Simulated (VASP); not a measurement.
# EuCo2Si2 (I4/mmm) in VASP: single point with PBEsol+U

Aim: the single point of EuCo2Si2 with PBEsol+U.

All numbers are computed with VASP 6.6.1; they aren't measurements. Logs are shortened: lines on timing, memory, paths and dates and some standing lists are left out, and cuts for length are marked.

## 1. The cell of the first run

It takes space group I4/mmm (No. 139, tetragonal). Conventional cell: a = 3.895 Å, b = 3.895 Å, c = 10.134 Å, α = 90.00°, β = 90.00°, γ = 90.00°. Within 4.1 Å of Eu (site symmetry 4/mmm) lie 10 Si at 3.09 to 3.67 Å and 8 Co at 3.20 Å and 4 Eu at 3.89 Å. Within 3.0 Å of Co (site symmetry -4m2) lie 4 Si at 2.26 Å and 4 Co at 2.75 Å. Within 3.1 Å of Si (site symmetry 4mm) lie 4 Co at 2.26 Å and 1 Si at 2.79 Å and 4 Eu at 3.09 Å.

## 2. Single point, PBEsol+U, collinear spin, ferromagnetic start

The input, INCAR:

```
ALGO = Normal ; EDIFF = 1E-6
ENCUT = 520 ; GGA = PS
ISIF = 2 ; ISMEAR = -1
ISPIN = 2 ; KPAR = 4
LASPH = T ; LCHARG = F
LDAU = T ; LDAUJ = 0 0 0
LDAUL = 3 -1 -1 ; LDAUPRINT = 1
LDAUTYPE = 2 ; LDAUU = 6 0 0
LMAXMIX = 6 ; LORBIT = 11
LREAL = F ; LWAVE = F
MAGMOM = 7.49 -0.02 -0.02 0 0 ; NBANDS = 34
NELECT = 42.6 ; NELM = 150
PREC = Accurate ; SIGMA = 0.1
```

The input, KPOINTS:

```
k-points
0
Gamma
  14 14 14
```

The input, POSCAR:

```
EuCo2Si2
1.0
   -1.9473352800      1.9473352800      5.0669022100
    1.9473352800     -1.9473352800      5.0669022100
    1.9473352800      1.9473352800     -5.0669022100
Eu Co Si
1 2 2
Direct
    0.0000000000      0.0000000000      0.0000000000
    0.7500000000      0.2500000000      0.5000000000
    0.2500000000      0.7500000000      0.5000000000
    0.3625393500      0.3625393500      0.0000000000
    0.6374606500      0.6374606500      0.0000000000
```

Potentials or basis: VASP PAW PBE potentials, release 64 (Eu, Co, Si).

The run is started by

```bash
$ cat potpaw_PBE.64/Eu/POTCAR potpaw_PBE.64/Co/POTCAR potpaw_PBE.64/Si/POTCAR > POTCAR
$ mpirun -np 4 vasp_std > vasp.out
```

OUTCAR:

```text
EDIFF = 1E-6
   ENCUT = 520
   GGA = PS
   ISIF = 2
   ISMEAR = -1
   ISPIN = 2
   LASPH = T
   LORBIT = 11
   LREAL = F
   NELECT = 42.6
   NELM = 150
   PREC = Accurate

 ion  position               nearest neighbor table
   1  0.000  0.000  0.000-   5 3.09   5 3.09   5 3.09   4 3.09   5 3.09   4 3.09   4 3.09   4 3.09
                             2 3.20   3 3.20   2 3.20   3 3.20   2 3.20   2 3.20   3 3.20   3 3.20
   2  0.750  0.250  0.500-   4 2.26   5 2.26   4 2.26   5 2.26   3 2.75   3 2.75   3 2.75   3 2.75
                             1 3.20   1 3.20   1 3.20   1 3.20
   3  0.250  0.750  0.500-   4 2.26   5 2.26   4 2.26   5 2.26   2 2.75   2 2.75   2 2.75   2 2.75
                             1 3.20   1 3.20   1 3.20   1 3.20
   4  0.363  0.363  0.000-   2 2.26   3 2.26   3 2.26   2 2.26   5 2.79   1 3.09   1 3.09   1 3.09
                             1 3.09
   5  0.637  0.637  0.000-   3 2.26   2 2.26   2 2.26   3 2.26   4 2.79   1 3.09   1 3.09   1 3.09
                             1 3.09

  LATTYP: Found a body centered tetragonal cell.
 ALAT       =     3.8946705600
 C/A-ratio  =     2.6019670377

  Lattice vectors:

 A1 = (  -1.9473352800,   1.9473352800,   5.0669022100)
 A2 = (   1.9473352800,  -1.9473352800,   5.0669022100)
 A3 = (   1.9473352800,   1.9473352800,  -5.0669022100)

Analysis of symmetry for initial positions (statically):
=====================================================================
 Subroutine PRICEL returns:
 Original cell was already a primitive cell.

 Routine SETGRP: Setting up the symmetry group for a
 body centered tetragonal supercell.

 Subroutine GETGRP returns: Found 16 space group operations
 (whereof 16 operations were pure point group operations)
 out of a pool of 16 trial point group operations.

The static configuration has the point symmetry D_4h.

Analysis of symmetry for dynamics (positions and initial velocities):
=====================================================================
 Subroutine PRICEL returns:
 Original cell was already a primitive cell.

 Routine SETGRP: Setting up the symmetry group for a
[... 205 lines left out ...]
  o =  0.9678  v =  0.0000 -0.0000  0.0000 -0.0000  0.5867 -0.0000 -0.8098  0.0000  0.0000  0.0000  0.0000  0.0000  0.0000  0.0000      0.0000  0.0000  0.0000  0.0000  0.0000  0.0000  0.0000  0.0000  0.0000  0.0000  0.0000  0.0000  0.0000  0.0000
  o =  0.9678  v = -0.8098  0.0000 -0.5867 -0.0000  0.0000 -0.0000  0.0000  0.0000  0.0000  0.0000  0.0000  0.0000  0.0000  0.0000      0.0000  0.0000  0.0000  0.0000  0.0000  0.0000  0.0000  0.0000  0.0000  0.0000  0.0000  0.0000  0.0000  0.0000
  o =  0.9716  v =  0.0000 -0.0000  0.0000 -1.0000 -0.0000 -0.0000  0.0000  0.0000  0.0000  0.0000  0.0000  0.0000  0.0000  0.0000      0.0000  0.0000  0.0000  0.0000  0.0000  0.0000  0.0000  0.0000  0.0000  0.0000  0.0000  0.0000  0.0000  0.0000

 number of electron      42.5999996 magnetization       6.9881741

 Free energy of the ion-electron system (eV)
  ---------------------------------------------------
  ext. energy  EPLUGINS =         0.00000000
  ---------------------------------------------------
  free energy    TOTEN  =       -44.10719691 eV

  energy without entropy =      -44.02028856  energy(sigma->0) =      -44.06374273

 E-fermi :   7.1593     XC(G=0): -11.7070

 val. band max:        7.1523915959   @ k =   0.3571   0.2857   0.0714
 cond. band min:       7.1618767212   @ k =  -0.3571   0.4286   0.1429
 fundamental gap:      0.0094851253
 Fermi energy:         7.1593297381

 spin component 1

 k-point     1 :       0.0000    0.0000    0.0000
  band No.  band energies     occupation
      1     -32.3119      1.00000
      2     -11.2521      1.00000
      3     -11.2182      1.00000
      4     -11.2182      1.00000
      5      -3.1910      1.00000
      6       0.6134      1.00000
[... 1721 lines left out ...]
     32      16.1342      0.00000
     33      16.6299      0.00000

 [... further k-points ...]

 [bands above 33 left out]

------------------------ aborting loop because EDIFF is reached ----------------------------------------

  FORCE on cell =-STRESS in cart. coord.  units (eV):
  Direction    XX          YY          ZZ          XY          YZ          ZX
  --------------------------------------------------------------------------------------
  -------------------------------------------------------------------------------------
  Total       -4.4877950     -4.4877950     -4.5386179      0.0000000     -0.0000000      0.0000000
  in kB      -93.5534083    -93.5534083    -94.6128728      0.0000000     -0.0000000      0.0000000
  external PRESSURE =     -93.9065632 kB  Pullay stress =       0.0000000 kB

 VOLUME and BASIS-vectors are now :
 -----------------------------------------------------------------------------
  energy-cutoff  :      520.00
  volume of cell :       76.86
      direct lattice vectors                 reciprocal lattice vectors
    -1.947335280  1.947335280  5.066902210     0.000000000  0.256761126  0.098679623
     1.947335280 -1.947335280  5.066902210     0.256761126  0.000000000  0.098679623
     1.947335280  1.947335280 -5.066902210     0.256761126  0.256761126  0.000000000

 POSITION                                       TOTAL-FORCE (eV/Angst)
 -----------------------------------------------------------------------------------
      0.00000      0.00000      0.00000        -0.000000     -0.000000     -0.000000
      0.00000      1.94734      2.53345        -0.000000     -0.000000     -0.000000
      1.94734      0.00000      2.53345        -0.000000     -0.000000     -0.000000
      0.00000      0.00000      3.67390        -0.000000     -0.000000     -0.153222
      0.00000      0.00000      6.45990         0.000000      0.000000      0.153222
 -----------------------------------------------------------------------------------
    total drift:                                0.000000     -0.000000      0.000000

  FREE ENERGIE OF THE ION-ELECTRON SYSTEM (eV)
  ---------------------------------------------------
  free  energy   TOTEN  =       -44.1071969085 eV

  energy  without entropy=      -44.0202885571  energy(sigma->0) =      -44.06374273

 total charge

# of ion       s       p       d       f       tot
--------------------------------------------------
    1        2.039   5.742   0.375   6.688  14.844
    2        0.462   0.534   7.428   0.000   8.424
    3        0.462   0.534   7.428   0.000   8.424
    4        0.777   0.890   0.000   0.000   1.668
    5        0.777   0.890   0.000   0.000   1.668
--------------------------------------------------
tot          4.519   8.591  15.231   6.688  35.029

 magnetization (x)

# of ion       s       p       d       f       tot
--------------------------------------------------
    1       -0.010  -0.092   0.070   6.666   6.634
    2       -0.003   0.006  -0.024   0.000  -0.021
    3       -0.003   0.006  -0.024   0.000  -0.021
    4       -0.006  -0.000   0.000   0.000  -0.006
    5       -0.006  -0.000   0.000   0.000  -0.006
--------------------------------------------------
tot         -0.026  -0.081   0.022   6.666   6.581
```

OSZICAR:

```text
N       E                     dE             d eps       ncg     rms          rms(c)
DAV:   1     0.269681422307E+03    0.26968E+03   -0.16311E+04 45114   0.472E+03
[... 22 lines left out ...]
DAV:  24    -0.441072431780E+02    0.57535E-04   -0.41006E-04 61720   0.567E-01    0.136E+00
DAV:  25    -0.441072315133E+02    0.11665E-04   -0.90459E-05 64232   0.257E-01    0.119E+00
DAV:  26    -0.441071937660E+02    0.37747E-04   -0.84725E-05 57192   0.308E-01    0.717E-01
DAV:  27    -0.441071950999E+02   -0.13340E-05   -0.36219E-05 63850   0.172E-01    0.463E-01
DAV:  28    -0.441071966255E+02   -0.15256E-05   -0.13412E-05 55492   0.989E-02    0.244E-01
DAV:  29    -0.441071977495E+02   -0.11240E-05   -0.53026E-06 45810   0.360E-02    0.201E-01
DAV:  30    -0.441071969085E+02    0.84099E-06   -0.34388E-06 33062   0.433E-02
   1 F= -.44107197E+02 E0= -.44063743E+02  d E =-.869084E-01  mag=     6.9883
```

stdout:

```text
POSCAR found type information on POSCAR EuCoSi
 POSCAR found :  3 types and       5 ions
 scaLAPACK will be used
 -----------------------------------------------------------------------------
|                                                                             |
|                                                                             |
|     You enforced a specific xc type in the INCAR file but a different       |
|     I HOPE YOU KNOW WHAT YOU ARE DOING!                                     |
|                                                                             |
 -----------------------------------------------------------------------------

 LDA part: xc-table for (Slater+PW92), standard interpolation
 POSCAR, INCAR and KPOINTS ok, starting setup
 FFT: planning ... GRIDC
 FFT: planning ... GRID_SOFT
 FFT: planning ... GRID
 WAVECAR not read
 entering main loop
 the old and the new charge density differ
 old charge density:    43.00000 new   42.60000
BRMIX: very serious problems
 the old and the new charge density differ
 old charge density:    43.00000 new   42.60000
BRMIX: very serious problems
 the old and the new charge density differ
 old charge density:    43.00000 new   42.60000
BRMIX: very serious problems
 the old and the new charge density differ
 old charge density:    43.00000 new   42.60000
    0.487E+01
```

It took 21 min on 4 MPI ranks of Intel Xeon Platinum 8559C (Emerald Rapids), shared host; peak memory 1.2 GiB.

Results:

| Quantity | Value |
| --- | --- |
| Free energy | -44.1072 eV |
| Largest force | 0.153 eV/Å |
| Net moment | 6.99 μB per cell |
| Site moments | Eu +6.63; Co -0.02; Si -0.01 μB |
| Valence electrons inside the program's atomic spheres | Eu 14.84; Co 8.42; Si 1.67 |

Forces on the atoms (eV/Å):
```
Eu   0.000  0.000  0.000
Co   0.000  0.000  0.000
Co   0.000  0.000  0.000
Si   0.000  0.000 -0.153
Si   0.000  0.000  0.153
```

Levels at points of the mesh, in eV from the Fermi level:
Spin up:
| k point | band 23 | band 24 | band 25 | band 26 | band 27 | band 28 |
| --- | --- | --- | --- | --- | --- | --- |
| (0.00, 0.00, 0.00) | -0.42 | -0.42 | -0.37 | -0.07 | 0.28 | 3.36 |
| (0.50, 0.00, 0.00) | -0.70 | -0.61 | -0.35 | 0.81 | 1.85 | 2.33 |
| (0.50, 0.50, 0.00) | -0.79 | -0.67 | -0.52 | -0.36 | 0.43 | 0.44 |
| (0.50, 0.50, 0.50) | -0.07 | 0.28 | 0.28 | 0.67 | 1.37 | 3.49 |
Spin down:
```tsv
k point	band 14	band 15	band 16	band 17	band 18	band 19	band 20	band 21	band 22	band 23
(0.00, 0.00, 0.00)	-1.12	-0.80	-0.72	-0.31	-0.31	-0.08	0.85	3.25	3.25	4.46
(0.50, 0.00, 0.00)	-1.60	-1.50	-1.44	-1.04	-0.59	1.07	2.16	2.16	3.17	4.29
(0.50, 0.50, 0.00)	-1.72	-1.69	-0.89	-0.88	-0.71	-0.19	0.43	0.45	2.67	5.41
(0.50, 0.50, 0.50)	-1.69	-0.71	-0.08	0.12	0.12	0.94	1.72	3.32	4.11	4.11
```

Eigenvalues of the final occupation matrices:
```
    site  spin  trace                         eigenvalues
site 1 f     1   6.68  0.93 0.94 0.94 0.96 0.97 0.97 0.97
site 1 f     2   0.01  0.00 0.00 0.00 0.00 0.00 0.00 0.00
```

Caveat: the cell carries a net charge on a neutralising background, which shifts energy and pressure; the cell is charged against a uniform background, so pressure and absolute levels hang on convention; the PAW data sets were made with another functional, which shifts forces and pressure a little; spin-orbit coupling is left out, which moves the levels of the heavy elements.
